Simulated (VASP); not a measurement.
# SrAg2 (Imma) in VASP: single point with r2SCAN

Aim: the single point of SrAg2 with r2SCAN.

Program: VASP 6.6.1. These are calculated values, not measurements. Logs are shortened: lines on timing, memory, paths and dates and some standing lists are left out, and cuts for length are marked.

**1. The cell of the first run**

The structure is orthorhombic, space group Imma (No. 74). Conventional cell: a = 4.819 Å, b = 7.721 Å, c = 8.243 Å, α = 90.00°, β = 90.00°, γ = 90.00°. Sr (site symmetry mm2) has 12 Ag at 3.31 to 3.51 Å and 4 Sr at 3.93 to 4.16 Å within 4.4 Å. Ag (site symmetry m) has 4 Ag at 2.81 to 3.01 Å and 6 Sr at 3.31 to 3.51 Å within 3.7 Å.

**2. Single point, r2SCAN**

POSCAR

```
SrAg2
1.0
   -2.4095284971      3.8603542193      4.1216101755
    2.4095284971     -3.8603542193      4.1216101755
    2.4095284971      3.8603542193     -4.1216101755
Sr Ag
2 4
Direct
    0.2944329936      0.0444329936      0.2500000000
    0.7055670064      0.9555670064      0.7500000000
    0.8924047999      0.3371213158      0.5552834841
    0.2818378317      0.3371213158      0.9447165159
    0.1075952001      0.6628786842      0.4447165159
    0.7181621683      0.6628786842      0.0552834841
```

INCAR.step1

```
SYSTEM = SrAg2
ALGO     = Normal         ! electronic algorithm
EDIFF    = 1E-4           ! SCF threshold, eV
ENCUT    = 520            ! plane-wave cutoff, eV
GGA      = PE             ! functional
ISMEAR   = -1             ! smearing method
LASPH    = .TRUE.         ! aspherical terms in the spheres
LCHARG   = .FALSE.        ! write CHGCAR
LREAL    = .FALSE.        ! projectors in reciprocal space
LWAVE    = .TRUE.         ! write WAVECAR
NBANDS   = 41             ! bands
NELM     = 100            ! most SCF steps
PREC     = Accurate       ! precision mode
SIGMA    = 0.1            ! smearing width, eV
```

INCAR.step2

```
SYSTEM = SrAg2
ALGO     = Normal         ! electronic algorithm
EDIFF    = 1E-6           ! SCF threshold, eV
ENCUT    = 520            ! plane-wave cutoff, eV
ISIF     = 2              ! what is computed and relaxed
ISMEAR   = -1             ! smearing method
ISTART   = 1            
LASPH    = .TRUE.         ! aspherical terms in the spheres
LCHARG   = .FALSE.        ! write CHGCAR
LMIXTAU  = .TRUE.       
LREAL    = .FALSE.        ! projectors in reciprocal space
LWAVE    = .FALSE.        ! write WAVECAR
METAGGA  = R2SCAN         ! meta-GGA
NBANDS   = 41             ! bands
NELM     = 100            ! most SCF steps
PREC     = Accurate       ! precision mode
SIGMA    = 0.1            ! smearing width, eV
```

KPOINTS

```
k-points
0
G
  6 6 6
  0 0 0
```

Potentials or basis: VASP PAW PBE potentials, release 64 (Sr_sv, Ag).

Command:

```bash
$ cat potpaw_PBE.64/Sr_sv/POTCAR potpaw_PBE.64/Ag/POTCAR > POTCAR
$ cp INCAR.step1 INCAR
$ mpirun -np 1 vasp_std > vasp.out
$ cp INCAR.step2 INCAR
$ mpirun -np 1 vasp_std > vasp.out
```

OUTCAR:

```text
SYSTEM = SrAg2
   EDIFF = 1E-6
   ENCUT = 520
   ISIF = 2
   ISMEAR = -1
   ISTART = 1
   LASPH = .TRUE.
   LREAL = .FALSE.
   METAGGA = R2SCAN
   NELM = 100
   PREC = Accurate

 ion  position               nearest neighbor table
   1  0.294  0.044  0.250-   4 3.31   3 3.31   3 3.31   4 3.31   3 3.37   4 3.37   5 3.49   6 3.49
                             6 3.51   6 3.51   5 3.51   5 3.51   2 3.93   2 3.93   2 4.16   2 4.16
   2  0.706  0.956  0.750-   6 3.31   5 3.31   5 3.31   6 3.31   5 3.37   6 3.37   3 3.49   4 3.49
                             4 3.51   4 3.51   3 3.51   3 3.51   1 3.93   1 3.93   1 4.16   1 4.16
   3  0.892  0.337  0.555-   6 2.81   6 2.81   5 2.82   4 3.01   1 3.31   1 3.31   1 3.37   2 3.49
                             2 3.51   2 3.51
   4  0.282  0.337  0.945-   5 2.81   5 2.81   6 2.82   3 3.01   1 3.31   1 3.31   1 3.37   2 3.49
                             2 3.51   2 3.51
   5  0.108  0.663  0.445-   4 2.81   4 2.81   3 2.82   6 3.01   2 3.31   2 3.31   2 3.37   1 3.49
                             1 3.51   1 3.51
   6  0.718  0.663  0.055-   3 2.81   3 2.81   4 2.82   5 3.01   2 3.31   2 3.31   2 3.37   1 3.49
                             1 3.51   1 3.51

  LATTYP: Found a body centered orthorhombic cell.
 ALAT       =     4.8190569942
 B/A-ratio  =     1.6021201758
 C/A-ratio  =     1.7105463498

  Lattice vectors:

 A1 = (  -2.4095284971,   3.8603542193,   4.1216101755)
 A2 = (   2.4095284971,  -3.8603542193,   4.1216101755)
 A3 = (   2.4095284971,   3.8603542193,  -4.1216101755)

Analysis of symmetry for initial positions (statically):
=====================================================================
 Subroutine PRICEL returns:
 Original cell was already a primitive cell.

 Routine SETGRP: Setting up the symmetry group for a
 body centered orthorhombic supercell.

 Subroutine GETGRP returns: Found  8 space group operations
 (whereof  4 operations were pure point group operations)
 out of a pool of  8 trial point group operations.

The static configuration has the point symmetry C_2h.
 The point group associated with its full space group is D_2h.

Analysis of symmetry for dynamics (positions and initial velocities):
=====================================================================
 Subroutine PRICEL returns:
 Original cell was already a primitive cell.

 Routine SETGRP: Setting up the symmetry group for a
 body centered orthorhombic supercell.

 Subroutine GETGRP returns: Found  8 space group operations
 (whereof  4 operations were pure point group operations)
 out of a pool of  8 trial point group operations.

The dynamic configuration has the point symmetry C_2h.
 The point group associated with its full space group is D_2h.

 Subroutine INISYM returns: Found  8 space group operations
 (whereof  4 operations are pure point group operations),
 and found     1 'primitive' translations

----------------------------------------------------------------------------------------

                                     Primitive cell

  volume of cell :     153.3508

  direct lattice vectors                    reciprocal lattice vectors
    -2.409528497  3.860354219  4.121610175     0.000000000  0.129521793  0.121311812
     2.409528497 -3.860354219  4.121610175     0.207509478  0.000000000  0.121311812
     2.409528497  3.860354219 -4.121610175     0.207509478  0.129521793  0.000000000

  length of vectors
     6.139693210  6.139693210  6.139693210     0.177461124  0.240367925  0.244614141

  position of ions in fractional coordinates (direct lattice)
     0.294432994  0.044432994  0.250000000
     0.705567006  0.955567006  0.750000000
     0.892404800  0.337121316  0.555283484
     0.281837832  0.337121316  0.944716516
     0.107595200  0.662878684  0.444716516
     0.718162168  0.662878684  0.055283484

  ion indices of the primitive-cell ions
   primitive index   ion index
                 1           1
                 2           2
                 3           3
                 4           4
                 5           5
                 6           6

----------------------------------------------------------------------------------------

 KPOINTS: k-points

Automatic generation of k-mesh.
 Grid dimensions read from file:
 generate k-points for:    6    6    6

 Generating k-lattice:

  Cartesian coordinates                     Fractional coordinates (reciprocal lattice)
     0.000000000  0.021586965  0.020218635     0.166666667  0.000000000  0.000000000
     0.034584913  0.000000000  0.020218635    -0.000000000  0.166666667  0.000000000
     0.034584913  0.021586965  0.000000000    -0.000000000  0.000000000  0.166666667

  Length of vectors
     0.029576854  0.040061321  0.040769024

  Shift w.r.t. Gamma in fractional coordinates (k-lattice)
     0.000000000  0.000000000  0.000000000

 Subroutine IBZKPT returns following result:
 ===========================================

 Found     46 irreducible k-points:

 Following reciprocal coordinates:
            Coordinates               Weight
  0.000000  0.000000  0.000000      1.000000
  0.166667 -0.000000  0.000000      4.000000
  0.333333  0.000000 -0.000000      4.000000
  0.500000  0.000000  0.000000      2.000000
  0.000000  0.166667 -0.000000      4.000000
  0.166667  0.166667 -0.000000      8.000000
[... 16 lines left out ...]
 -0.166667  0.166667  0.166667      2.000000
  0.166667  0.333333  0.166667      4.000000
 [... further k-points ...]
   k-points           NKPTS =     46   k-points in BZ     NKDIM =     46   number of bands    NBANDS=     41
   number of dos      NEDOS =    301   number of ions     NIONS =      6
   total plane-waves  NPLWV = 110592
   dimension x,y,z NGX =    48 NGY =   48 NGZ =   48
   dimension x,y,z NGXF=    96 NGYF=   96 NGZF=   96
   ions per type =               2   4
   NGX,Y,Z   is equivalent  to a cutoff of  13.00, 13.00, 13.00 a.u.
   NGXF,Y,Z  is equivalent  to a cutoff of  25.99, 25.99, 25.99 a.u.
 SYSTEM =  SrAg2
   PREC   = accura    normal or accurate (medium, high low for compatibility)
   ISTART =      1    job   : 0-new  1-cont  2-samecut
   ICHARG =      0    charge: 1-file 2-atom 10-const
   ISPIN  =      1    spin polarized calculation?
   LNONCOLLINEAR =      F non collinear calculations
   LSORBIT =      F    spin-orbit coupling
   LASPH  =      T    aspherical Exc in radial PAW
   ENCUT  =  520.0 eV  38.22 Ry    6.18 a.u.  11.42 11.42 11.42*2*pi/ulx,y,z
   NELM   =    100;   NELMIN=  2; NELMDL=  0     # of ELM steps
   EDIFF  = 0.1E-05   stopping-criterion for ELM
   LREAL  =      F    real-space projection
   EDIFFG = 0.1E-04   stopping-criterion for IOM
   NSW    =      0    number of steps for IOM
   IBRION =     -1    ionic relax: 0-MD 1-quasi-New 2-CG
   NFREE  =      0    steps in history (QN), initial steepest desc. (CG)
   ISIF   =      2    stress and relaxation
   ISYM   =      2    0-nonsym 1-usesym 2-fastsym
   POTIM  = 0.5000    time-step for ionic-motion
   TEBEG  =    0.0;   TEEND  =   0.0 temperature during run
   PSTRESS=    0.0 pullay stress
   NELECT =      64.0000    total number of electrons
   NUPDOWN=      -1.0000    fix difference up-down
   EMIN   =  10.00;   EMAX   =-10.00  energy-range for DOS
   EFERMI =   0.00;   METHOD = LEGACY
   ISMEAR =    -1;   SIGMA  =   0.10  broadening in eV -4-tet -1-fermi 0-gaus
   EFERMI_NEDOS =   21; number of points for ismear=-14 and -15
   IALGO  =     38    algorithm
   IMIX   =      4    mixing-type and parameters
     AMIX     =   0.40;   BMIX     =  1.00
     AMIX_MAG =   1.60;   BMIX_MAG =  1.00
  volume/ion in A,a.u.               =      25.56       172.48
  Fermi-wavevector in a.u.,A,eV,Ry     =   1.223412  2.311914 20.364346  1.496737
  Thomas-Fermi vector in A             =   2.358524
   LORBIT       =      0    0 simple, 1 ext, 2 COOP (PROOUT), +10 PAW based schemes
   METAGGA = R2SCAN    functional components
   LHFCALC =     F    Hartree Fock is set to
   AEXX    =    0.0000 exact exchange contribution
   IVDW    =     0    specifies the selected vdW correction
   LEPSILON=     F    determine dielectric tensor
   LRPA    =     F    only Hartree local field effects (RPA)
 non-spin polarized calculation
  energy-cutoff  :      520.00
  volume of cell :      153.35
 maximum number of plane-waves:      4152
 NGX is ok and might be reduce to    48
   NGX = 23   NGY = 23   NGZ = 23

 number of electron      64.0000004 magnetization

 Free energy of the ion-electron system (eV)
  ---------------------------------------------------
  ext. energy  EPLUGINS =         0.00000000
  ---------------------------------------------------
  free energy    TOTEN  =      -117.40114121 eV

  energy without entropy =     -117.31860831  energy(sigma->0) =     -117.35987476

 E-fermi :   5.0622     XC(G=0): -10.5535

 val. band max:        5.0178054063   @ k =   0.5000  -0.1667   0.1667
 cond. band min:       5.0983526104   @ k =   0.0000   0.3333  -0.0000
 fundamental gap:      0.0805472041
 Fermi energy:         5.0622018321

 k-point     1 :       0.0000    0.0000    0.0000
  band No.  band energies     occupation
      1     -32.2345      2.00000
      2     -32.2128      2.00000
      3     -13.7718      2.00000
      4     -13.6843      2.00000
      5     -13.6175      2.00000
      6     -13.6112      2.00000
[... 33 lines left out ...]
     40       9.8690      0.00000
     41      10.3758      0.00000

 k-point     2 :       0.1667   -0.0000    0.0000
  band No.  band energies     occupation
      1     -32.2332      2.00000
      2     -32.2141      2.00000
      3     -13.7596      2.00000
      4     -13.6873      2.00000
      5     -13.6219      2.00000
      6     -13.6106      2.00000
[... 33 lines left out ...]
     40       9.5824      0.00000
     41      10.3413      0.00000

 k-point     3 :       0.3333    0.0000   -0.0000
  band No.  band energies     occupation
      1     -32.2298      2.00000
      2     -32.2174      2.00000
      3     -13.7270      2.00000
      4     -13.6925      2.00000
      5     -13.6271      2.00000
      6     -13.6196      2.00000
[... 33 lines left out ...]
     40       9.9778      0.00000
     41       9.9911      0.00000

 k-point     4 :       0.5000    0.0000    0.0000
  band No.  band energies     occupation
      1     -32.2269      2.00000
      2     -32.2202      2.00000
      3     -13.7028      2.00000
      4     -13.6877      2.00000
      5     -13.6484      2.00000
      6     -13.6291      2.00000
[... 825 lines left out ...]
     40       9.8190      0.00000
     41      10.3166      0.00000

 k-point    23 :      -0.1667    0.1667    0.1667
  band No.  band energies     occupation
      1     -32.2319      2.00000
      2     -32.2139      2.00000
      3     -13.7732      2.00000
      4     -13.6847      2.00000
      5     -13.6605      2.00000
      6     -13.6221      2.00000
[... 33 lines left out ...]
     40       9.6716      0.00000
     41      10.1396      0.00000

 k-point    24 :       0.1667    0.3333    0.1667
  band No.  band energies     occupation
      1     -32.2262      2.00000
      2     -32.2190      2.00000
      3     -13.7299      2.00000
      4     -13.6882      2.00000
      5     -13.6819      2.00000
      6     -13.6152      2.00000
[... 33 lines left out ...]
     40       9.8674      0.00000
     41       9.9246      0.00000

 [... further k-points ...]
[... 5 lines left out ...]
  --------------------------------------------------------------------------------------
  -------------------------------------------------------------------------------------
  Total        0.0760385      0.0286926      0.0537885      0.0000000      0.0000000      0.0000000
  in kB        0.7944344      0.2997745      0.5619709      0.0000000      0.0000000      0.0000000
  external PRESSURE =       0.5520599 kB  Pullay stress =       0.0000000 kB

 VOLUME and BASIS-vectors are now :
 -----------------------------------------------------------------------------
  energy-cutoff  :      520.00
  volume of cell :      153.35
      direct lattice vectors                 reciprocal lattice vectors
    -2.409528497  3.860354219  4.121610175     0.000000000  0.129521793  0.121311812
     2.409528497 -3.860354219  4.121610175     0.207509478  0.000000000  0.121311812
     2.409528497  3.860354219 -4.121610175     0.207509478  0.129521793  0.000000000

 POSITION                                       TOTAL-FORCE (eV/Angst)
 -----------------------------------------------------------------------------------
      0.00000      1.93018      0.36627        -0.000000      0.000000      0.003784
      2.40953      1.93018      3.75534         0.000000      0.000000     -0.003784
      0.00000      4.28718      2.77897         0.000000      0.000337     -0.001737
      2.40953      3.43353     -1.34264         0.000000     -0.000337     -0.001737
      2.40953     -0.42683      1.34264        -0.000000     -0.000337      0.001737
      0.00000      0.42683      5.46426        -0.000000      0.000337      0.001737
 -----------------------------------------------------------------------------------
    total drift:                               -0.000000     -0.000000      0.000000

  FREE ENERGIE OF THE ION-ELECTRON SYSTEM (eV)
  ---------------------------------------------------
  free  energy   TOTEN  =      -117.4011412082 eV

  energy  without entropy=     -117.3186083088  energy(sigma->0) =     -117.35987476
```

Run time: 39 min. Hardware: 1 thread of AMD EPYC 7R13, shared host; peak memory 0.48 GiB.

Results:

```
Free energy            : -117.4011 eV
Pressure               : 0.1 GPa
Largest force          : 0.004 eV/Å
Band gap on the k mesh : zero (bands 32 and 33 overlap by 1.32 eV)
```

Forces in eV/Å, atoms in the order of the input:
```
Sr   0.000  0.000  0.004
Sr   0.000  0.000 -0.004
Ag   0.000  0.000 -0.002
Ag   0.000  0.000 -0.002
Ag   0.000  0.000  0.002
Ag   0.000  0.000  0.002
```

Levels at points of the mesh, in eV from the Fermi level:
```
           k point  band 30  band 31  band 32  band 33  band 34  band 35
(0.00, 0.00, 0.00)    -1.90    -0.69     0.41     0.44     0.81     1.12
(0.50, 0.00, 0.00)    -3.89    -0.32     0.37     0.72     1.09     1.87
(0.00, 0.50, 0.00)    -2.86    -2.13    -0.55     0.45     0.45     1.08
(0.50, 0.50, 0.00)    -3.17    -1.33    -1.33     0.12     0.12     1.72
(0.50, 0.50, 0.50)    -3.18    -2.74    -1.70     1.21     1.84     3.26
```

Caveat: the PAW data sets were made with another functional, which shifts forces and pressure a little.

The gap in the log of VASP goes by the Fermi energy; the results here count the filled bands.